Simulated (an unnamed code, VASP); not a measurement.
# AlAs in two plane-wave programs, part 2 of 2

Wanted: the spread between two codes on one cell, functional and k mesh. The cell is taken from a series of runs on this material, whose earlier steps may have relaxed, scaled, displaced or heated it; both programs get it as it stands.

VASP 6.6.1 and the unnamed code.

So far: The structure; VASP: zone-centre phonons, PBE.

## 3. The unnamed code: zone-centre phonons, PBE

Level of this step: the unnamed code beside VASP: Kohn-Sham DFT, plane waves, PBE (unnamed code).

The unnamed code runs on its PAW soft_1 files.

The same cell, functional and mesh now go to the unnamed code, which takes its cutoff from its data sets.

Input file input.yaml:

```yaml
crystal:
  lattice:
    - [0.0, 2.8551337458, 2.8926594739]
    - [2.8551337458, 0.0, 2.8926594739]
    - [2.8551337458, 2.8551337458, 0.0]
  atoms:
    - { symbol: Al, position: [0.0, 0.0, 0.0] }
    - { symbol: As, position: [0.75, 0.75, 0.75] }
kpoints:
  mp_grid: { grid: [12, 12, 12] }
hamiltonian:
  xc: pbe
  pseudopotentials: { kind: paw, paw: { folder: soft_1 } }
scf:
  occupations: { method: fixed }
output:
  eigenvalues: true
phonons:
  method: dfpt
  dielectric: true
  rigid_motions: translations
```

Launch:

```bash
dft run input.yaml --threads 4 --pin off --max-ram 10240MiB --backend cpu --events-out ev --progress --plain --runs-dir out
```

Numbers of over 12 decimals in the logs are rounded to 6 here.

Log:

```text
Engine: dft, aarch64-unknown-linux-gnu
Pseudopotentials: kind: paw
Pseudopotential: Al, paw, valence charge 3, recommended cutoff 420 eV (normal), soft_1/Al.paw
Pseudopotential: As, paw, valence charge 15, recommended cutoff 420 eV (normal), soft_1/As.paw
Functional definition: PBE
  parameter kappa = 0.804
  parameter beta = 0.066725
  exchange = pbe_x(kappa = kappa, mu = beta*pi^2/3)
  correlation = pbe_c(beta = beta)
Crystal: 2 atoms, lattice volume = 47.161 Å³
Basis set: ecut = 420 eV, 941 PW (Γ), exchange–correlation on 60×60×60 points (8 copies of the dense FFT grid, shifted against one another)
Bands: 13, of which v1, the nominal top of the filled ones, is band 9 counted from 1 (8 counted from 0)
Symmetry: 8 space group operations
k-points: 868 of 1728 (irreducible under 1 space group operation, time reversal used)
Non-local potential: Al, projectors of the file, l = 0: 2, l = 1: 2, l = 2: 1
Non-local potential: As, projectors of the file, l = 0: 2, l = 1: 2, l = 2: 3, l = 3: 1
PAW form: soft (Blöchl's): semilocal exchange-correlation on the pseudo side does not see the compensation charge
PAW one-centre angular grid: Al, 110 points (default); XC on 64 Gauss nodes
PAW one-centre angular grid: As, 590 points (default); XC on 64 Gauss nodes
Initial density: superposition of atomic densities (chi_scale 0.1, normalization cell, long waves kept (reshape's long-wave potential 0.00 eV rms))
Initial wavefunctions: pseudopotential atomic-orbital guess
Functional: x = pbe(κ = 0.804, μ = 0.219515), c = pbe(β = 0.066725)
SCF iter   1: F=—  HF=-5394.741522 eV  |F-HF|=—  |Δ(HF+E_count)|=         —  Δρ=3.50e-2  dr2=6.53e-1  ethr=3.10e-3  ⟨swp⟩=4.6  Hψ=58099  notcnv=0  defer=1538
preconditioner: auto → none  [insulator: Δε(μ)=1.817 eV  Ē_g=9.888 eV  n_scr=14 (ndim 8)  ℏωp=15.3 eV  f_vac=0.000  ε∞_Penn≈3.4]
SCF iter   2: F=—  HF=-5394.633407 eV  |F-HF|=—  |Δ(HF+E_count)|=   1.08e-1  Δρ=1.61e-2  dr2=9.15e-2  ethr=3.10e-3  ⟨swp⟩=2.1  Hψ=20307  notcnv=0  defer=1610
SCF iter   3: F=—  HF=-5394.625949 eV  |F-HF|=—  |Δ(HF+E_count)|=   7.46e-3  Δρ=4.25e-3  dr2=1.00e-2  ethr=5.09e-4  ⟨swp⟩=3.0  Hψ=20935  notcnv=0  defer=1633
SCF iter   4: F=—  HF=-5394.623247 eV  |F-HF|=—  |Δ(HF+E_count)|=   2.70e-3  Δρ=7.70e-4  dr2=1.47e-4  ethr=5.56e-5  ⟨swp⟩=2.0  Hψ=20839  notcnv=0  defer=1731
SCF iter   5: F=—  HF=-5394.623294 eV  |F-HF|=—  |Δ(HF+E_count)|=   4.70e-5  Δρ=2.01e-4  dr2=7.63e-6  ethr=8.14e-7  ⟨swp⟩=2.3  Hψ=15563  notcnv=0  defer=1735
SCF iter   6: F=—  HF=-5394.623301 eV  |F-HF|=—  |Δ(HF+E_count)|=   6.90e-6  Δρ=2.18e-5  dr2=1.19e-7  ethr=4.24e-8  ⟨swp⟩=2.1  Hψ=14033  notcnv=0
SCF iter   7: F=—  HF=-5394.623301 eV  |F-HF|=—  |Δ(HF+E_count)|=   1.73e-7  Δρ=1.73e-6  dr2=1.70e-9  ethr=6.60e-10  ⟨swp⟩=2.0  Hψ=19096  notcnv=0
SCF iter   8: F=-5394.623301 eV  HF=-5394.623301 eV  |F-HF|=2.27e-11  |Δ(HF+E_count)|=   1.84e-9  Δρ=2.07e-7  dr2=1.98e-11  ethr=1.00e-12  ⟨swp⟩=8.2  Hψ=69104  notcnv=0
SCF 1 converged in 8 iterations: F = -5394.623301 eV  dr2 = 1.98e-11
  greatest PAW one-centre occupation: 0.999 electrons in one spin orbital (limit 2), on the As atom at site 1 (counted from 0), in its partial waves of l = 2
NSCF: frozen V_eff on 3 k-points
DFPT response loops at Γ: preconditioner auto → none (the input reference at scf.mixing.eps_inf says where Resta's filter doesn't serve); β = 0.50; Broyden in place of MSR1
── the response to a field inside a basis, on 12×12×12 k-points: an SCF that follows is theirs, and a resumed run solves both again ──
Bands: 10, of which v1, the nominal top of the filled ones, is band 9 counted from 1 (8 counted from 0)
k-points: 468 of 1728 (irreducible under 2 space group operations, time reversal used)
Initial density: handed on by an earlier stage of this run
Initial wavefunctions: pseudopotential atomic-orbital guess (no wavefunctions were taken with the density)
Eigensolver: Dense (468 Hₖ)
SCF iter   1: F=—  HF=-5394.622196 eV  |F-HF|=—  |Δ(HF+E_count)|=         —  Δρ=6.61e-5  dr2=7.37e-7  ethr=1.00e-1
preconditioner: auto → none  [insulator: Δε(μ)=1.556 eV  Ē_g=7.549 eV  n_scr=14 (ndim 8)  ℏωp=15.3 eV  f_vac=0.006  ε∞_Penn≈5.1]
SCF iter   2: F=—  HF=-5394.622197 eV  |F-HF|=—  |Δ(HF+E_count)|=   7.65e-7  Δρ=3.67e-5  dr2=2.54e-7  ethr=4.09e-9
SCF iter   3: F=-5394.622197 eV  HF=-5394.622197 eV  |F-HF|=1.17e-8  |Δ(HF+E_count)|=   3.67e-7  Δρ=8.32e-6  dr2=2.52e-8  ethr=1.41e-9
SCF 1 converged in 3 iterations: F = -5394.622197 eV  dr2 = 2.52e-8
DFPT response loops at Γ: mixed as the last ones told, above
WARN: field response: ε∞ stands inside a basis, on 12×12×12 points; the force constants stand on the 12×12×12 k-mesh, whose period is 13.08 times the interband length at k = (0.0000, 0.0000, 0.0000), direct gap 1.727 eV, under 14: take them and everything formed from them as unconverged, and compare with a denser kpoints.mp_grid
SCF converged after 8 iterations
Free energy (F): -5394.623301 eV
Harris-Foulkes:  -5394.623301 eV  (|F-HF|=2.27e-11)
Internal energy: -5394.623301 eV  (E = F + TS)
E sigma→0 (E₀):  -5394.623301 eV
Fermi energy:    5.719577 eV
--- Per-component energies (eV) ---
  E_band       = -277.726350
  E_kinetic    = 119.843623
  E_local      = -2410.122166  (includes V_loc(G=0)·N_el)
  E_nonlocal   = -383.279797
  E_hartree    = 1307.200654
  E_xc         = -107.834955
  E_vxc        = -102.579648  (∫ρ·V_xc dr)
  E_paw        = -2482.967382  (= ΣΔE_a)
  E_vpaw       = -115.989954  (= ΣTr[D̂ρ^β])
  E_aug_tail   = -0.000006  (compensation charges beyond the density's cutoff)
  E_ewald      = -1437.463272
  E_smearing   = -0.000000  (= −TS)
  E_closure    = 0.000000  (closes the sum)
  Σ components = -5394.623301   (vs F -5394.623301, Δ=0.00e0)
--- Band table (eV; the first three rows and the last of 868) ---
  k-point 0: bands = [... 5 lower, -5.9494, 5.6555, 5.7196, 5.7196, 7.4467, 9.9278, 9.9278, 9.9496]
  k-point 1: bands = [... 5 lower, -5.8844, 4.9067, 5.6020, 5.6493, 8.0052, 10.0209, 10.0603, 10.0849]
  k-point 2: bands = [... 5 lower, -5.6956, 3.6275, 5.4162, 5.4772, 8.3224, 10.3505, 10.3569, 10.7314]
  k-point 867: bands = [... 5 lower, -4.6234, 0.3098, 4.8535, 4.9555, 7.6999, 10.3143, 10.4097, 13.3783]
--- Phonons (Γ-DFPT): 4 representative perturbations + reference, on 868 of 1728 k-points (Σ response iterations 12) ---
  k mesh reduced under 1 symmetry operation, with k and −k counted as one. Each operation leaves every solved perturbation unchanged. A smaller set is not considered because the run solves the response to a homogeneous field
  ASR residual: 1.210e-4 → 0.000e0 eV/Å²; symmetrization residual: 1.710e-6 eV/Å²
  ASR residual per site (eV/Å²): 1.45e-5 1.21e-4
  Γ frequencies (cm⁻¹): 0.00 0.00 0.00 343.48 343.48 344.52
  ε∞ (high-frequency dielectric tensor):
        9.499659     0.000000    -0.000000
        0.000000     9.499659     0.000000
       -0.000000     0.000000     9.573944
  ε⁰ (static dielectric tensor: ions relaxed, cell fixed):
       11.551128     0.000000    -0.000000
        0.000000    11.551128     0.000000
       -0.000000     0.000000    11.730447
  ε⁰ − ε∞ (ionic part):
        2.051469     0.000000     0.000000
        0.000000     2.051469     0.000000
        0.000000     0.000000     2.156503
  softest optical mode at Γ: 343.48 cm⁻¹; the repairs (sum rule, projections) moved no ω² at Γ by more than (0.74 cm⁻¹)²
  Born effective charges Z* (e; rows j = field, columns β = displacement):
    site 0:
         2.14515    0.00000    0.00000
         0.00000    2.14515    0.00000
         0.00000    0.00000    2.20601
    site 1:
        -2.14515   -0.00000    0.00000
         0.00000   -2.14515   -0.00000
         0.00000   -0.00000   -2.20601
  Z* charge neutrality: 1.025e-4 e pre-enforcement
  solved inside a basis spanned on kpoints, on 12×12×12 k-points, its susceptibility summed on 16×16×16: ε∞ is read to err by 2.8e-2, Z* by 1.6e-2 e (field_mesh: kpoints solves on kpoints); Z* is corrected for what the basis lacks
  optical modes at Γ without the LO–TO term, one row a degenerate level:
      ω (cm⁻¹)  modes    IR ((D/Å)²/amu)
        343.48      2            10.7034
        344.52      1             5.6597
  optical modes at Γ + LO–TO along q̂ = [1.0000, 0.0000, 0.0000]:
      ω (cm⁻¹)  modes    IR ((D/Å)²/amu)
        343.48      1             5.3517
        344.52      1             5.6597
        378.76      1             5.3517
  optical modes at Γ + LO–TO along q̂ = [0.0000, 1.0000, 0.0000]:
      ω (cm⁻¹)  modes    IR ((D/Å)²/amu)
        343.48      1             5.3517
        344.52      1             5.6597
        378.76      1             5.3517
  optical modes at Γ + LO–TO along q̂ = [0.0000, 0.0000, 1.0000]:
      ω (cm⁻¹)  modes    IR ((D/Å)²/amu)
        343.48      2            10.7034
        381.35      1             5.6597
```

Elapsed: 2 min, on 4 threads of Arm Neoverse V2, shared host; peak memory 2 GiB.

## 4. Differences

Known differences besides the potentials themselves: fixed occupations in the unnamed code, narrow Gaussian smearing in VASP; VASP's response is taken on the typed mesh, the unnamed code refines its own for the field response alone; the data sets hold 18 valence electrons in the unnamed code (on its PAW soft_1 files) and 8 in VASP; the cutoff is 420 eV in the unnamed code and 500 eV in VASP. Total energies have different zeros and are not compared.

Both answers:

| quantity | unnamed code | VASP | difference |
| --- | --- | --- | --- |
| ε∞ xx | 9.50 | 9.58 | -0.85 % |
| ε∞ yy | 9.50 | 9.58 | -0.85 % |
| ε∞ zz | 9.57 | 9.65 | -0.79 % |
| Born charge of Al1 (mean of the diagonal) (e) | 2.17 | 2.15 | +0.01 |
| Born charge of As2 (mean of the diagonal) (e) | -2.17 | -2.15 | -0.01 |
| optical mode 1 to 2 (cm⁻¹) | 343.5 | 344.9 | -0.40 % |
| optical mode 3 (cm⁻¹) | 344.5 | 345.9 | -0.41 % |

Modes are paired by rising frequency, not by their patterns, so a pair may set unlike modes beside each other; they are those without the splitting of longitudinal modes.

## 5. Outcome

```yaml
r_m_s_difference_of_the_optical_zone_centre_modes_each_program_s_sorted_by_frequency_zone_centre_phonons_pbe: 1.4 cm⁻¹
difference_in_eps_infinity_xx_zone_centre_phonons_pbe: -0.9 %
```

**Reading.** The r.m.s. difference of the optical zone-centre modes, each program's sorted by frequency is 1.4 cm⁻¹ (zone-centre phonons, PBE). The data sets hold unlike numbers of valence electrons (18 in the unnamed code and 8 in VASP), so part of the differences may come from the potentials. Among the rows given in per cent, the largest difference of the zone-centre phonons, PBE pair is in ε∞ xx, -0.9 %. How closely two codes agree says nothing of how well the functional describes the real material.

[Lines on the potential files, build, host, timing and source positions are cut from VASP's logs without a mark.]

[Logs are printed without paths, hosts, clocks, repeated set-up lines and the standing remarks that a program may print on its own settings, such as how far it seeks lower states.]

[Hosts, paths, dates, database ids (printed as entryN), source tags and the programs' standing remarks are cut or masked in the printed files.]

[VASP runs that did not converge can be left out without a line of their own.]
